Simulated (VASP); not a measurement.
# KAuF3 (Pm-3m) in VASP: a series of runs, part 2 of 2

VASP 6.6.1.

### 5 Single point, PBEsol

This run uses another cell than the first one, of 19.84 Å³/atom, 1.073 times its volume.

The input, INCAR:

```
SYSTEM = KAuF3
  PREC = Accurate
  ENCUT = 520
  EDIFF = 1E-6
  ISMEAR = -1
  SIGMA = 0.1
  LREAL = .FALSE.
  LASPH = .TRUE.
  NELM = 60
  ALGO = Normal
  ISIF = 2
  LWAVE = .FALSE.
  LCHARG = .FALSE.
  GGA = PS
  NBANDS = 28
```

The input, KPOINTS:

```
Automatic mesh
0
G
  5 5 5
  0 0 0
```

The input, POSCAR:

```
KAuF3
1.0
    4.6291569498      0.0000000000      0.0000000000
    0.0000000000      4.6291569498      0.0000000000
    0.0000000000      0.0000000000      4.6291569498
K Au F
1 1 3
Direct
    0.5000000000      0.5000000000      0.5000000000
    0.0000000000      0.0000000000      0.0000000000
    0.5000000000      0.0000000000      0.0000000000
    0.0000000000      0.0000000000      0.5000000000
    0.0000000000      0.5000000000      0.0000000000
```

Potentials or basis: VASP PAW PBE potentials, release 64 (K_sv, Au, F).

The run is started by

```sh
> cat potpaw_PBE.64/K_sv/POTCAR potpaw_PBE.64/Au/POTCAR potpaw_PBE.64/F/POTCAR > POTCAR
> mpirun -np 1 vasp_std > vasp.out
```

OUTCAR:

```text
SYSTEM = KAuF3
   PREC = Accurate
   ENCUT = 520
   EDIFF = 1E-6
   ISMEAR = -1
   LREAL = .FALSE.
   LASPH = .TRUE.
   NELM = 60
   ISIF = 2
   GGA = PS

 ion  position               nearest neighbor table
   1  0.500  0.500  0.500-
   2  0.000  0.000  0.000-   3 2.31   4 2.31   5 2.31   4 2.31   5 2.31   3 2.31
   3  0.500  0.000  0.000-   2 2.31   2 2.31
   4  0.000  0.000  0.500-   2 2.31   2 2.31
   5  0.000  0.500  0.000-   2 2.31   2 2.31

  LATTYP: Found a simple cubic cell.
 ALAT       =     4.6291569498

  Lattice vectors:

 A1 = (   4.6291569498,   0.0000000000,   0.0000000000)
 A2 = (   0.0000000000,   4.6291569498,   0.0000000000)
 A3 = (   0.0000000000,   0.0000000000,   4.6291569498)

Analysis of symmetry for initial positions (statically):
=====================================================================
 Subroutine PRICEL returns:
 Original cell was already a primitive cell.

 Routine SETGRP: Setting up the symmetry group for a
 simple cubic supercell.

 Subroutine GETGRP returns: Found 48 space group operations
 (whereof 48 operations were pure point group operations)
 out of a pool of 48 trial point group operations.

The static configuration has the point symmetry O_h .

Analysis of symmetry for dynamics (positions and initial velocities):
=====================================================================
 Subroutine PRICEL returns:
 Original cell was already a primitive cell.

 Routine SETGRP: Setting up the symmetry group for a
 simple cubic supercell.

 Subroutine GETGRP returns: Found 48 space group operations
 (whereof 48 operations were pure point group operations)
 out of a pool of 48 trial point group operations.

The dynamic configuration has the point symmetry O_h .

 Subroutine INISYM returns: Found 48 space group operations
 (whereof 48 operations are pure point group operations),
 and found     1 'primitive' translations

----------------------------------------------------------------------------------------

                                     Primitive cell

  volume of cell :      99.1986

  direct lattice vectors                    reciprocal lattice vectors
     4.629156950  0.000000000  0.000000000     0.216022056  0.000000000  0.000000000
     0.000000000  4.629156950  0.000000000     0.000000000  0.216022056  0.000000000
     0.000000000  0.000000000  4.629156950     0.000000000  0.000000000  0.216022056

  length of vectors
     4.629156950  4.629156950  4.629156950     0.216022056  0.216022056  0.216022056

  position of ions in fractional coordinates (direct lattice)
     0.500000000  0.500000000  0.500000000
     0.000000000  0.000000000  0.000000000
     0.500000000  0.000000000  0.000000000
     0.000000000  0.000000000  0.500000000
     0.000000000  0.500000000  0.000000000

  ion indices of the primitive-cell ions
   primitive index   ion index
                 1           1
                 2           2
                 3           3
[... 22 lines left out ...]
     0.000000000  0.000000000  0.000000000

 Subroutine IBZKPT returns following result:
 ===========================================

 Found     10 irreducible k-points:

 Following reciprocal coordinates:
            Coordinates               Weight
  0.000000  0.000000  0.000000      1.000000
  0.200000  0.000000  0.000000      6.000000
  0.400000  0.000000  0.000000      6.000000
  0.200000  0.200000  0.000000     12.000000
  0.400000  0.200000  0.000000     24.000000
  0.400000  0.400000  0.000000     12.000000
  0.200000  0.200000  0.200000      8.000000
  0.400000  0.200000  0.200000     24.000000
  0.400000  0.400000  0.200000     24.000000
  0.400000  0.400000  0.400000      8.000000
   k-points           NKPTS =     10   k-points in BZ     NKDIM =     10   number of bands    NBANDS=     28
   number of dos      NEDOS =    301   number of ions     NIONS =      5
   total plane-waves  NPLWV =  46656
   dimension x,y,z NGX =    36 NGY =   36 NGZ =   36
   dimension x,y,z NGXF=    72 NGYF=   72 NGZF=   72
   ions per type =               1   1   3
   NGX,Y,Z   is equivalent  to a cutoff of  12.93, 12.93, 12.93 a.u.
   NGXF,Y,Z  is equivalent  to a cutoff of  25.86, 25.86, 25.86 a.u.
 SYSTEM =  KAuF3
   PREC   = accura    normal or accurate (medium, high low for compatibility)
   ISTART =      0    job   : 0-new  1-cont  2-samecut
   ICHARG =      2    charge: 1-file 2-atom 10-const
   ISPIN  =      1    spin polarized calculation?
   LNONCOLLINEAR =      F non collinear calculations
   LSORBIT =      F    spin-orbit coupling
   LASPH  =      T    aspherical Exc in radial PAW
   ENCUT  =  520.0 eV  38.22 Ry    6.18 a.u.   8.61  8.61  8.61*2*pi/ulx,y,z
   NELM   =     60;   NELMIN=  2; NELMDL= -5     # of ELM steps
   EDIFF  = 0.1E-05   stopping-criterion for ELM
   LREAL  =      F    real-space projection
   EDIFFG = 0.1E-04   stopping-criterion for IOM
   NSW    =      0    number of steps for IOM
   IBRION =     -1    ionic relax: 0-MD 1-quasi-New 2-CG
   NFREE  =      0    steps in history (QN), initial steepest desc. (CG)
   ISIF   =      2    stress and relaxation
   ISYM   =      2    0-nonsym 1-usesym 2-fastsym
   POTIM  = 0.5000    time-step for ionic-motion
   TEBEG  =    0.0;   TEEND  =   0.0 temperature during run
   PSTRESS=    0.0 pullay stress
   NELECT =      41.0000    total number of electrons
   NUPDOWN=      -1.0000    fix difference up-down
   EMIN   =  10.00;   EMAX   =-10.00  energy-range for DOS
   EFERMI =   0.00;   METHOD = LEGACY
   ISMEAR =    -1;   SIGMA  =   0.10  broadening in eV -4-tet -1-fermi 0-gaus
   EFERMI_NEDOS =   21; number of points for ismear=-14 and -15
   IALGO  =     38    algorithm
   IMIX   =      4    mixing-type and parameters
     AMIX     =   0.40;   BMIX     =  1.00
     AMIX_MAG =   1.60;   BMIX_MAG =  1.00
  volume/ion in A,a.u.               =      19.84       133.89
  Fermi-wavevector in a.u.,A,eV,Ry     =   1.219460  2.304445 20.232987  1.487083
  Thomas-Fermi vector in A             =   2.354711
   LORBIT       =      0    0 simple, 1 ext, 2 COOP (PROOUT), +10 PAW based schemes
   GGA     = PS    functional components
   LHFCALC =     F    Hartree Fock is set to
   AEXX    =    0.0000 exact exchange contribution
   IVDW    =     0    specifies the selected vdW correction
   LEPSILON=     F    determine dielectric tensor
   LRPA    =     F    only Hartree local field effects (RPA)
 non-spin polarized calculation
  energy-cutoff  :      520.00
  volume of cell :       99.20
 maximum number of plane-waves:      2721
 NGX is ok and might be reduce to    36
   NGX = 17   NGY = 17   NGZ = 17

 number of electron      41.0000029 magnetization

 Free energy of the ion-electron system (eV)
  ---------------------------------------------------
  ext. energy  EPLUGINS =         0.00000000
  ---------------------------------------------------
  free energy    TOTEN  =       -18.56259894 eV

  energy without entropy =      -18.52299570  energy(sigma->0) =      -18.54279732

 E-fermi :  -0.3889     XC(G=0):  -8.5171

 val. band max:       -0.4518247970   @ k =   0.4000   0.2000   0.2000
 cond. band min:       0.2073173342   @ k =   0.4000   0.4000   0.4000
 fundamental gap:      0.6591421312
 Fermi energy:        -0.3888685888

 k-point     1 :       0.0000    0.0000    0.0000
  band No.  band energies     occupation
      1     -29.0094      2.00000
      2     -22.0274      2.00000
      3     -21.8252      2.00000
      4     -21.8252      2.00000
      5     -12.5200      2.00000
      6     -12.5200      2.00000
[... 299 lines left out ...]
     27       8.8374      0.00000
     28       8.8374      0.00000

------------------------ aborting loop because EDIFF is reached ----------------------------------------

  FORCE on cell =-STRESS in cart. coord.  units (eV):
  Direction    XX          YY          ZZ          XY          YZ          ZX
  --------------------------------------------------------------------------------------
  -------------------------------------------------------------------------------------
  Total       -4.5336417     -4.5336417     -4.5336417      0.0000000     -0.0000000     -0.0000000
  in kB      -73.2237665    -73.2237665    -73.2237665      0.0000000     -0.0000000     -0.0000000
  external PRESSURE =     -73.2237665 kB  Pullay stress =       0.0000000 kB

 VOLUME and BASIS-vectors are now :
 -----------------------------------------------------------------------------
  energy-cutoff  :      520.00
  volume of cell :       99.20
      direct lattice vectors                 reciprocal lattice vectors
     4.629156950  0.000000000  0.000000000     0.216022056  0.000000000  0.000000000
     0.000000000  4.629156950  0.000000000     0.000000000  0.216022056  0.000000000
     0.000000000  0.000000000  4.629156950     0.000000000  0.000000000  0.216022056

 POSITION                                       TOTAL-FORCE (eV/Angst)
 -----------------------------------------------------------------------------------
      2.31458      2.31458      2.31458         0.000000      0.000000      0.000000
      0.00000      0.00000      0.00000         0.000000      0.000000      0.000000
      2.31458      0.00000      0.00000         0.000000      0.000000      0.000000
      0.00000      0.00000      2.31458         0.000000      0.000000      0.000000
      0.00000      2.31458      0.00000         0.000000      0.000000      0.000000
 -----------------------------------------------------------------------------------
    total drift:                                0.000000      0.000000     -0.000000

  FREE ENERGIE OF THE ION-ELECTRON SYSTEM (eV)
  ---------------------------------------------------
  free  energy   TOTEN  =       -18.5625989422 eV

  energy  without entropy=      -18.5229957041  energy(sigma->0) =      -18.54279732
```

OSZICAR:

```text
N       E                     dE             d eps       ncg     rms          rms(c)
DAV:   1     0.311009571614E+03    0.31101E+03   -0.21089E+04   560   0.134E+03
DAV:   2    -0.957733701342E+00   -0.31197E+03   -0.30409E+03   680   0.352E+02
DAV:   3    -0.206272646895E+02   -0.19670E+02   -0.19527E+02   756   0.861E+01
DAV:   4    -0.215977256203E+02   -0.97046E+00   -0.96930E+00   912   0.108E+01
DAV:   5    -0.216040070400E+02   -0.62814E-02   -0.62811E-02   684   0.818E-01    0.116E+01
DAV:   6    -0.187747984711E+02    0.28292E+01   -0.12415E+01   600   0.245E+01    0.104E+01
DAV:   7    -0.186096594787E+02    0.16514E+00   -0.91493E-01   632   0.798E+00    0.657E+00
DAV:   8    -0.185777984620E+02    0.31861E-01   -0.36995E-01   664   0.469E+00    0.122E+00
DAV:   9    -0.185631067723E+02    0.14692E-01   -0.45083E-02   700   0.137E+00    0.301E-01
DAV:  10    -0.185622311792E+02    0.87559E-03   -0.51597E-03   692   0.549E-01    0.712E-02
DAV:  11    -0.185625684151E+02   -0.33724E-03   -0.46873E-04   720   0.139E-01    0.225E-02
DAV:  12    -0.185625982877E+02   -0.29873E-04   -0.41704E-05   684   0.417E-02    0.890E-03
DAV:  13    -0.185625989422E+02   -0.65457E-06   -0.36019E-06   612   0.162E-02
   1 F= -.18562599E+02 E0= -.18542797E+02  d E =-.396032E-01
```

Run time: 10 s. Hardware: 1 thread of Intel Xeon 6975P-C (Granite Rapids), shared host; peak memory 0.21 GiB.

What came out:

| Item | Value |
| --- | --- |
| Free energy | -18.5626 eV |
| Pressure | -7.3 GPa |
| Band gap on the k mesh | none (metal or under the smearing width) |

Levels at points of the mesh, in eV from the Fermi level:
```
           k point  band 17  band 18  band 19  band 20  band 21  band 22  band 23  band 24  band 25  band 26
(0.00, 0.00, 0.00)    -2.36    -2.36    -2.36    -1.94    -1.94     0.90     6.55     7.33     7.33     9.27
```

Caveat: the PAW data sets were made with another functional, which shifts forces and pressure a little; an odd number of electrons without spin polarisation forces a metal; a magnetic or distorted state may lie lower. The run has no spin-orbit coupling, so splittings on Au are missing.

### 6 Overview

```tsv
cell	gap on the mesh (eV)	pressure (GPa)
Pm-3m, 18.49 Å³/atom	none	-4.8
Pm-3m, 18.94 Å³/atom	none	-5.8
Pm-3m, 19.39 Å³/atom	none	-6.6
Pm-3m, 19.84 Å³/atom	none	-7.3
```

Alike in all rows: task single point; level PBEsol; potentials or basis VASP PAW PBE potentials, release 64 (K_sv, Au, F); no spin polarisation; k mesh 5 × 5 × 5; cutoff (eV) 520; smearing fermi-dirac 0.1 eV.

Every run on the cell as given and a fine mesh finds a metal.

Caveats: the PAW data sets were made with another functional, which shifts forces and pressure a little; an odd number of electrons without spin polarisation forces a metal; a magnetic or distorted state may lie lower.

Total energies depend on the potentials used, so only differences within one code and one set of settings carry meaning.
